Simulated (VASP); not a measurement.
# CsKICl (P1) in VASP: a series of runs

The runs below take CsKICl through single point, with PBE.

Program: VASP 6.6.1. These are calculated values, not measurements. Logs are shortened: lines on timing, memory, paths and dates and some standing lists are left out, and cuts for length are marked.

### Step 1. The cell of the first run

The typed cell holds 4 atoms: a = 5.134 Å, b = 5.181 Å, c = 7.767 Å, α = 89.65°, β = 90.00°, γ = 90.27°.

The cell comes from a database or a generator and needn't be the stable form of this composition.

### Step 2. Single point, PBE (all atoms moved at random, cell strained at random)

Contents of INCAR:

```
  PREC = Accurate
  ENCUT = 520
  EDIFF = 1E-7
  ISMEAR = 0
  SIGMA = 0.02
  LREAL = F
  LASPH = T
  NELM = 100
  ALGO = Fast
  ISIF = 2
  LWAVE = F
  LCHARG = F
  GGA = PE
  NBANDS = 24
```

Contents of KPOINTS:

```
Automatic mesh
0
Gamma
  6 6 4
```

Contents of POSCAR:

```
CsKICl
1.0
    5.1342082097     -0.0120285823      0.0000499111
   -0.0120285823      5.1809749385      0.0156720948
    0.0000750942      0.0235795757      7.7670671659
K Cs I Cl
1 1 1 1
Direct
    0.0002264024     -0.0043717704     -0.0030188754
    0.5027709250      0.4858067730      0.5121713810
    0.5157119264      0.5034180753     -0.0001504777
   -0.0187072503      0.0151469221      0.4909979720
```

Potentials or basis: VASP PAW PBE potentials, release 64 (K_sv, Cs_sv, I, Cl).

Launch:

```
> cat potpaw_PBE.64/K_sv/POTCAR potpaw_PBE.64/Cs_sv/POTCAR potpaw_PBE.64/I/POTCAR potpaw_PBE.64/Cl/POTCAR > POTCAR
> mpirun -np 1 vasp_std > vasp.out
```

OUTCAR:

```text
PREC = Accurate
   ENCUT = 520
   EDIFF = 1E-7
   ISMEAR = 0
   LREAL = F
   LASPH = T
   NELM = 100
   ISIF = 2
   GGA = PE

 ion  position               nearest neighbor table
   1  0.000  0.996  0.997-   3 3.55   3 3.63   3 3.68
   2  0.503  0.486  0.512-
   3  0.516  0.503  1.000-   1 3.55   1 3.63   1 3.68
   4  0.981  0.015  0.491-

  LATTYP: Found a triclinic cell.
 ALAT       =     7.2770170915
 B/A-ratio  =     0.7055394038
 C/A-ratio  =     1.0673470820
 COS(alpha) =     0.0000122770
 COS(beta)  =     0.0043236781
 COS(gamma) =     0.7022184672

  Lattice vectors:

 A1 = (  -5.1221796274,  -5.1689463562,  -0.0157220059)
 A2 = (  -5.1342082097,   0.0120285823,  -0.0000499111)
 A3 = (  -0.0000750942,  -0.0235795757,  -7.7670671659)

Analysis of symmetry for initial positions (statically):
=====================================================================
 Subroutine PRICEL returns:
 Original cell was already a primitive cell.

 Routine SETGRP: Setting up the symmetry group for a
 triclinic supercell.

 Subroutine GETGRP returns: Found  1 space group operations
 (whereof  1 operations were pure point group operations)
 out of a pool of  2 trial point group operations.

The static configuration has the point symmetry C_1 .

Analysis of symmetry for dynamics (positions and initial velocities):
=====================================================================
 Subroutine PRICEL returns:
 Original cell was already a primitive cell.

 Routine SETGRP: Setting up the symmetry group for a
 triclinic supercell.

 Subroutine GETGRP returns: Found  1 space group operations
 (whereof  1 operations were pure point group operations)
 out of a pool of  2 trial point group operations.

The dynamic configuration has the point symmetry C_1 .

 Subroutine INISYM returns: Found  1 space group operations
 (whereof  1 operations are pure point group operations),
 and found     1 'primitive' translations

----------------------------------------------------------------------------------------

                                     Primitive cell

  volume of cell :     206.6026

  direct lattice vectors                    reciprocal lattice vectors
     5.134208210 -0.012028582  0.000049911     0.194773059  0.000452211 -0.000003256
    -0.012028582  5.180974939  0.015672095     0.000452211  0.193016688 -0.000585972
     0.000075094  0.023579576  7.767067166    -0.000002164 -0.000389465  0.128749908

  length of vectors
     5.134222300  5.181012605  7.767102958     0.194773584  0.193018107  0.128750497

  position of ions in fractional coordinates (direct lattice)
     0.000226402  0.995628230  0.996981125
     0.502770925  0.485806773  0.512171381
     0.515711926  0.503418075  0.999849522
     0.981292750  0.015146922  0.490997972

  ion indices of the primitive-cell ions
   primitive index   ion index
                 1           1
                 2           2
                 3           3
                 4           4

----------------------------------------------------------------------------------------

 KPOINTS: Automatic mesh

Automatic generation of k-mesh.
 Grid dimensions read from file:
 generate k-points for:    6    6    4

 Generating k-lattice:

  Cartesian coordinates                     Fractional coordinates (reciprocal lattice)
     0.032462177  0.000075369 -0.000000543     0.166666667 -0.000000000  0.000000000
     0.000075369  0.032169448 -0.000097662    -0.000000000  0.166666667  0.000000000
    -0.000000541 -0.000097366  0.032187477     0.000000000 -0.000000000  0.250000000

  Length of vectors
     0.032462264  0.032169685  0.032187624

  Shift w.r.t. Gamma in fractional coordinates (k-lattice)
     0.000000000  0.000000000  0.000000000

 Subroutine IBZKPT returns following result:
 ===========================================

 Found     76 irreducible k-points:

 Following reciprocal coordinates:
            Coordinates               Weight
  0.000000  0.000000  0.000000      1.000000
  0.166667 -0.000000  0.000000      2.000000
  0.333333 -0.000000 -0.000000      2.000000
  0.500000 -0.000000 -0.000000      1.000000
  0.000000  0.166667 -0.000000      2.000000
  0.166667  0.166667 -0.000000      2.000000
[... 16 lines left out ...]
  0.333333  0.000000  0.250000      2.000000
  0.500000 -0.000000  0.250000      2.000000
 [... further k-points ...]
   k-points           NKPTS =     76   k-points in BZ     NKDIM =     76   number of bands    NBANDS=     24
   number of dos      NEDOS =    301   number of ions     NIONS =      4
   total plane-waves  NPLWV =  96000
   dimension x,y,z NGX =    40 NGY =   40 NGZ =   60
   dimension x,y,z NGXF=    80 NGYF=   80 NGZF=  120
   ions per type =               1   1   1   1
   NGX,Y,Z   is equivalent  to a cutoff of  12.95, 12.84, 12.84 a.u.
   NGXF,Y,Z  is equivalent  to a cutoff of  25.90, 25.67, 25.68 a.u.
 SYSTEM =  unknown system
   PREC   = accura    normal or accurate (medium, high low for compatibility)
   ISTART =      0    job   : 0-new  1-cont  2-samecut
   ICHARG =      2    charge: 1-file 2-atom 10-const
   ISPIN  =      1    spin polarized calculation?
   LNONCOLLINEAR =      F non collinear calculations
   LSORBIT =      F    spin-orbit coupling
   LASPH  =      T    aspherical Exc in radial PAW
   ENCUT  =  520.0 eV  38.22 Ry    6.18 a.u.   9.55  9.63 14.44*2*pi/ulx,y,z
   NELM   =    100;   NELMIN=  2; NELMDL= -5     # of ELM steps
   EDIFF  = 0.1E-06   stopping-criterion for ELM
   LREAL  =      F    real-space projection
   EDIFFG = 0.1E-05   stopping-criterion for IOM
   NSW    =      0    number of steps for IOM
   IBRION =     -1    ionic relax: 0-MD 1-quasi-New 2-CG
   NFREE  =      0    steps in history (QN), initial steepest desc. (CG)
   ISIF   =      2    stress and relaxation
   ISYM   =      2    0-nonsym 1-usesym 2-fastsym
   POTIM  = 0.5000    time-step for ionic-motion
   TEBEG  =    0.0;   TEEND  =   0.0 temperature during run
   PSTRESS=    0.0 pullay stress
   NELECT =      32.0000    total number of electrons
   NUPDOWN=      -1.0000    fix difference up-down
   EMIN   =  10.00;   EMAX   =-10.00  energy-range for DOS
   EFERMI =   0.00;   METHOD = LEGACY
   ISMEAR =     0;   SIGMA  =   0.02  broadening in eV -4-tet -1-fermi 0-gaus
   EFERMI_NEDOS =   21; number of points for ismear=-14 and -15
   IALGO  =     68    algorithm
   IMIX   =      4    mixing-type and parameters
     AMIX     =   0.40;   BMIX     =  1.00
     AMIX_MAG =   1.60;   BMIX_MAG =  1.00
  volume/ion in A,a.u.               =      51.65       348.56
  Fermi-wavevector in a.u.,A,eV,Ry     =   0.879184  1.661416 10.516812  0.772964
  Thomas-Fermi vector in A             =   1.999372
   LORBIT       =      0    0 simple, 1 ext, 2 COOP (PROOUT), +10 PAW based schemes
   GGA     = PE    functional components
   LHFCALC =     F    Hartree Fock is set to
   AEXX    =    0.0000 exact exchange contribution
   IVDW    =     0    specifies the selected vdW correction
   LEPSILON=     F    determine dielectric tensor
   LRPA    =     F    only Hartree local field effects (RPA)
 non-spin polarized calculation
 RMM-DIIS sequential band-by-band and
 Gauss-broadening in eV      SIGMA  =   0.02
  energy-cutoff  :      520.00
  volume of cell :      206.60
 maximum number of plane-waves:      5603
 NGX is ok and might be reduce to    40
   NGX = 19   NGY = 19   NGZ = 29

 number of electron      31.9999998 magnetization

 Free energy of the ion-electron system (eV)
  ---------------------------------------------------
  ext. energy  EPLUGINS =         0.00000000
  ---------------------------------------------------
  free energy    TOTEN  =       -11.99900128 eV

  energy without entropy =      -11.99900128  energy(sigma->0) =      -11.99900128

 E-fermi :  -1.4795     XC(G=0):  -6.5208

 val. band max:       -1.6324325130   @ k =   0.5000   0.5000  -0.0000
 cond. band min:       2.3011678954   @ k =   0.0000   0.0000   0.0000
 fundamental gap:      3.9336004083
 Fermi energy:        -1.4794761811

 k-point     1 :       0.0000    0.0000    0.0000
  band No.  band energies     occupation
      1     -30.4388      2.00000
      2     -21.0892      2.00000
      3     -13.9150      2.00000
      4     -13.9112      2.00000
      5     -13.9089      2.00000
      6     -13.5080      2.00000
[... 16 lines left out ...]
     23       5.3515      0.00000
     24       6.0486      0.00000

 k-point     2 :       0.1667   -0.0000    0.0000
  band No.  band energies     occupation
      1     -30.4387      2.00000
      2     -21.0876      2.00000
      3     -13.9229      2.00000
      4     -13.9146      2.00000
      5     -13.9079      2.00000
      6     -13.5130      2.00000
[... 16 lines left out ...]
     23       5.4880      0.00000
     24       5.9571      0.00000

 k-point     3 :       0.3333   -0.0000   -0.0000
  band No.  band energies     occupation
      1     -30.4385      2.00000
      2     -21.0844      2.00000
      3     -13.9456      2.00000
      4     -13.9139      2.00000
      5     -13.9059      2.00000
      6     -13.5230      2.00000
[... 16 lines left out ...]
     23       5.8412      0.00000
     24       6.2612      0.00000

 k-point     4 :       0.5000   -0.0000   -0.0000
  band No.  band energies     occupation
      1     -30.4384      2.00000
      2     -21.0828      2.00000
      3     -13.9567      2.00000
      4     -13.9135      2.00000
      5     -13.9049      2.00000
      6     -13.5280      2.00000
[... 16 lines left out ...]
     23       6.1469      0.00000
     24       6.5354      0.00000

 k-point     5 :       0.0000    0.1667   -0.0000
  band No.  band energies     occupation
      1     -30.4387      2.00000
      2     -21.0878      2.00000
      3     -13.9212      2.00000
      4     -13.9143      2.00000
      5     -13.9099      2.00000
      6     -13.5131      2.00000
[... 451 lines left out ...]
 k-point    22 :       0.1667    0.0000    0.2500
  band No.  band energies     occupation
      1     -30.4387      2.00000
      2     -21.0875      2.00000
      3     -13.9230      2.00000
      4     -13.9206      2.00000
      5     -13.9080      2.00000
      6     -13.5058      2.00000
[... 16 lines left out ...]
     23       5.8111      0.00000
     24       6.2610      0.00000

 k-point    23 :       0.3333    0.0000    0.2500
  band No.  band energies     occupation
      1     -30.4385      2.00000
      2     -21.0843      2.00000
      3     -13.9457      2.00000
      4     -13.9201      2.00000
      5     -13.9060      2.00000
      6     -13.5156      2.00000
[... 16 lines left out ...]
     23       6.0645      0.00000
     24       6.3684      0.00000

 k-point    24 :       0.5000   -0.0000    0.2500
  band No.  band energies     occupation
      1     -30.4384      2.00000
      2     -21.0827      2.00000
      3     -13.9569      2.00000
      4     -13.9199      2.00000
      5     -13.9050      2.00000
      6     -13.5205      2.00000
[... 16 lines left out ...]
     23       6.4661      0.00000
     24       6.5681      0.00000

 [... further k-points ...]
[... 5 lines left out ...]
  --------------------------------------------------------------------------------------
  -------------------------------------------------------------------------------------
  Total       -0.9883641     -1.0869417     -0.8404884     -0.0194998     -0.0187557      0.0018384
  in kB       -7.6646420     -8.4290989     -6.5178843     -0.1512189     -0.1454485      0.0142566
  external PRESSURE =      -7.5372084 kB  Pullay stress =       0.0000000 kB

 VOLUME and BASIS-vectors are now :
 -----------------------------------------------------------------------------
  energy-cutoff  :      520.00
  volume of cell :      206.60
      direct lattice vectors                 reciprocal lattice vectors
     5.134208210 -0.012028582  0.000049911     0.194773059  0.000452211 -0.000003256
    -0.012028582  5.180974939  0.015672095     0.000452211  0.193016688 -0.000585972
     0.000075094  0.023579576  7.767067166    -0.000002164 -0.000389465  0.128749908

 POSITION                                       TOTAL-FORCE (eV/Angst)
 -----------------------------------------------------------------------------------
     -0.01074      5.18183      7.75922         0.037376      0.035045      0.062301
      2.57553      2.52298      3.98571        -0.040105      0.057817     -0.157375
      2.64179      2.62557      7.77381        -0.061748     -0.023067      0.052811
      5.03802      0.07825      3.81390         0.064477     -0.069795      0.042263
 -----------------------------------------------------------------------------------
    total drift:                               -0.000486     -0.000144      0.000505

  FREE ENERGIE OF THE ION-ELECTRON SYSTEM (eV)
  ---------------------------------------------------
  free  energy   TOTEN  =       -11.9990012821 eV

  energy  without entropy=      -11.9990012821  energy(sigma->0) =      -11.99900128
```

It took 7.7 min on 1 thread of Intel Xeon Platinum 8259CL at 2.50GHz (Skylake/Cascade Lake), shared host; peak memory 0.59 GiB.

Results:

```yaml
Free_energy: -11.9990 eV
Pressure: -0.8 GPa
Largest_force: 0.172 eV/Å
Band_gap_on_the_k_mesh: 3.93 eV, indirect (least direct gap 3.94 eV)
```

Forces in eV/Å, atoms in the order of the input:
```
K    0.037  0.035  0.062
Cs  -0.040  0.058 -0.157
I   -0.062 -0.023  0.053
Cl   0.064 -0.070  0.042
```

Caveat: spin-orbit coupling is left out, which moves the levels of the heavy elements.

### Step 3. Single point, PBE (strained and moved within a subgroup)

Contents of INCAR:

```
SYSTEM = CsKICl
PREC = Accurate
ENCUT = 520
EDIFF = 1E-7
ISMEAR = 0
SIGMA = 0.02
LREAL = .False.
LASPH = .True.
NELM = 100
ALGO = Fast
ISIF = 2
LWAVE = .False.
LCHARG = .False.
GGA = PE
NBANDS = 24
```

Contents of KPOINTS:

```
Automatic mesh
0
Gamma
  6 6 4
  0 0 0
```

Contents of POSCAR:

```
CsKICl
1.0
    5.0004962924     -0.0036934236      0.0000000000
   -0.0036934236      4.9518828518      0.0000000000
    0.0000000000      0.0000000000      7.7122484072
K Cs I Cl
1 1 1 1
Direct
    0.0011039383      0.0000930933      0.0000000000
    0.4963597634      0.4845026054      0.5000000000
    0.5100925899      0.5124875955      0.0000000000
   -0.0075562916      0.0029167058      0.5000000000
```

Potentials or basis: VASP PAW PBE potentials, release 64 (K_sv, Cs_sv, I, Cl).

Launch:

```
> cat potpaw_PBE.64/K_sv/POTCAR potpaw_PBE.64/Cs_sv/POTCAR potpaw_PBE.64/I/POTCAR potpaw_PBE.64/Cl/POTCAR > POTCAR
> mpirun -np 1 vasp_std > vasp.out
```

OUTCAR:

```text
SYSTEM = CsKICl
   PREC = Accurate
   ENCUT = 520
   EDIFF = 1E-7
   ISMEAR = 0
   LREAL = .False.
   LASPH = .True.
   NELM = 100
   ISIF = 2
   GGA = PE

 ion  position               nearest neighbor table
   1  0.001  0.000  0.000-   3 3.44   3 3.51   3 3.53   3 3.59
   2  0.496  0.485  0.500-
   3  0.510  0.512  0.000-   1 3.44   1 3.51   1 3.53   1 3.59
   4  0.992  0.003  0.500-

  Warning from LATTYP: Monoclinic adjustment (A1->A3, A2->A1, A3->A2)!
  LATTYP: Found a simple monoclinic cell.
 ALAT       =     4.9518842292
 B/A-ratio  =     1.5574371391
 C/A-ratio  =     1.0098171575
 COS(beta)  =    -0.0014844731

  Lattice vectors:

 A1 = (  -0.0036934236,   4.9518828518,   0.0000000000)
 A2 = (   0.0000000000,   0.0000000000,   7.7122484072)
 A3 = (   5.0004962924,  -0.0036934236,   0.0000000000)

Analysis of symmetry for initial positions (statically):
=====================================================================
 Subroutine PRICEL returns:
 Original cell was already a primitive cell.

 Routine SETGRP: Setting up the symmetry group for a
[... 168 lines left out ...]
  ext. energy  EPLUGINS =         0.00000000
  ---------------------------------------------------
  free energy    TOTEN  =       -12.05589997 eV

  energy without entropy =      -12.05589997  energy(sigma->0) =      -12.05589997

 E-fermi :  -1.1677     XC(G=0):  -6.8115

 val. band max:       -1.3388956286   @ k =   0.5000   0.5000   0.0000
 cond. band min:       2.7732380886   @ k =   0.0000   0.0000   0.0000
 fundamental gap:      4.1121337172
 Fermi energy:        -1.1676836611

 k-point     1 :       0.0000    0.0000    0.0000
  band No.  band energies     occupation
      1     -29.9443      2.00000
      2     -20.6145      2.00000
      3     -13.4335      2.00000
      4     -13.4284      2.00000
      5     -13.4261      2.00000
      6     -13.2963      2.00000
[... 637 lines left out ...]
     23       6.9322      0.00000
     24       7.1170      0.00000

 [... further k-points ...]
[... 5 lines left out ...]
  --------------------------------------------------------------------------------------
  -------------------------------------------------------------------------------------
  Total        0.0807578      0.1672624     -0.5000059      0.0331463      0.0000000      0.0000000
  in kB        0.6775339      1.4032810     -4.1948990      0.2780873      0.0000000      0.0000000
  external PRESSURE =      -0.7046947 kB  Pullay stress =       0.0000000 kB

 VOLUME and BASIS-vectors are now :
 -----------------------------------------------------------------------------
  energy-cutoff  :      520.00
  volume of cell :      190.97
      direct lattice vectors                 reciprocal lattice vectors
     5.000496292 -0.003693424  0.000000000     0.199980260  0.000149158  0.000000000
    -0.003693424  4.951882852  0.000000000     0.000149158  0.201943499  0.000000000
     0.000000000  0.000000000  7.712248407     0.000000000  0.000000000  0.129663873

 POSITION                                       TOTAL-FORCE (eV/Angst)
 -----------------------------------------------------------------------------------
      0.00552      0.00046      0.00000         0.045706      0.065441      0.000000
      2.48026      2.39737      3.85612        -0.013091      0.076950      0.000000
      2.54882      2.53589      0.00000        -0.058881     -0.072729      0.000000
      4.96270      0.01078      3.85612         0.026266     -0.069663      0.000000
 -----------------------------------------------------------------------------------
    total drift:                               -0.000566     -0.000456     -0.000000

  FREE ENERGIE OF THE ION-ELECTRON SYSTEM (eV)
  ---------------------------------------------------
  free  energy   TOTEN  =       -12.0558999654 eV

  energy  without entropy=      -12.0558999654  energy(sigma->0) =      -12.05589997
```

Wall time 5.9 min (1 thread of Intel Xeon Platinum 8259CL at 2.50GHz (Skylake/Cascade Lake), shared host); peak memory 0.51 GiB.

What came out:

```
Free energy            : -12.0559 eV
Pressure               : -0.1 GPa
Largest force          : 0.094 eV/Å
Band gap on the k mesh : 4.11 eV, indirect (least direct gap 4.13 eV)
```

Forces in eV/Å, atoms in the order of the input:
```
K    0.046  0.065  0.000
Cs  -0.013  0.077  0.000
I   -0.059 -0.073  0.000
Cl   0.026 -0.070  0.000
```

Stress tensor (GPa, compression positive):
```
 0.07  0.03  0.00
 0.03  0.14  0.00
 0.00  0.00 -0.42
```

Levels at points of the mesh, in eV from the valence-band top:
```
           k point  band 13  band 14  band 15  band 16  band 17  band 18  band 19  band 20
(0.00, 0.00, 0.00)    -0.13    -0.04    -0.04    -0.02     4.11     5.30     6.40     6.42
(0.50, 0.00, 0.00)    -0.41    -0.39    -0.18    -0.11     5.84     5.89     6.43     7.28
(0.00, 0.50, 0.00)    -0.44    -0.38    -0.21    -0.11     5.86     5.88     6.46     7.27
(0.50, 0.50, 0.00)    -0.31    -0.10    -0.10     0.00     5.24     5.25     5.74     6.93
(0.00, 0.00, 0.50)    -0.11    -0.11    -0.09    -0.05     4.94     5.60     5.61     5.91
(0.50, 0.00, 0.50)    -0.42    -0.36    -0.31    -0.19     6.06     6.18     6.70     7.00
(0.00, 0.50, 0.50)    -0.44    -0.36    -0.30    -0.23     6.07     6.17     6.71     7.05
(0.50, 0.50, 0.50)    -0.35    -0.34    -0.12    -0.12     6.22     6.28     6.29     6.49
```

Caveat: spin-orbit coupling is left out, which moves the levels of the heavy elements. A k mesh can miss the band edges.
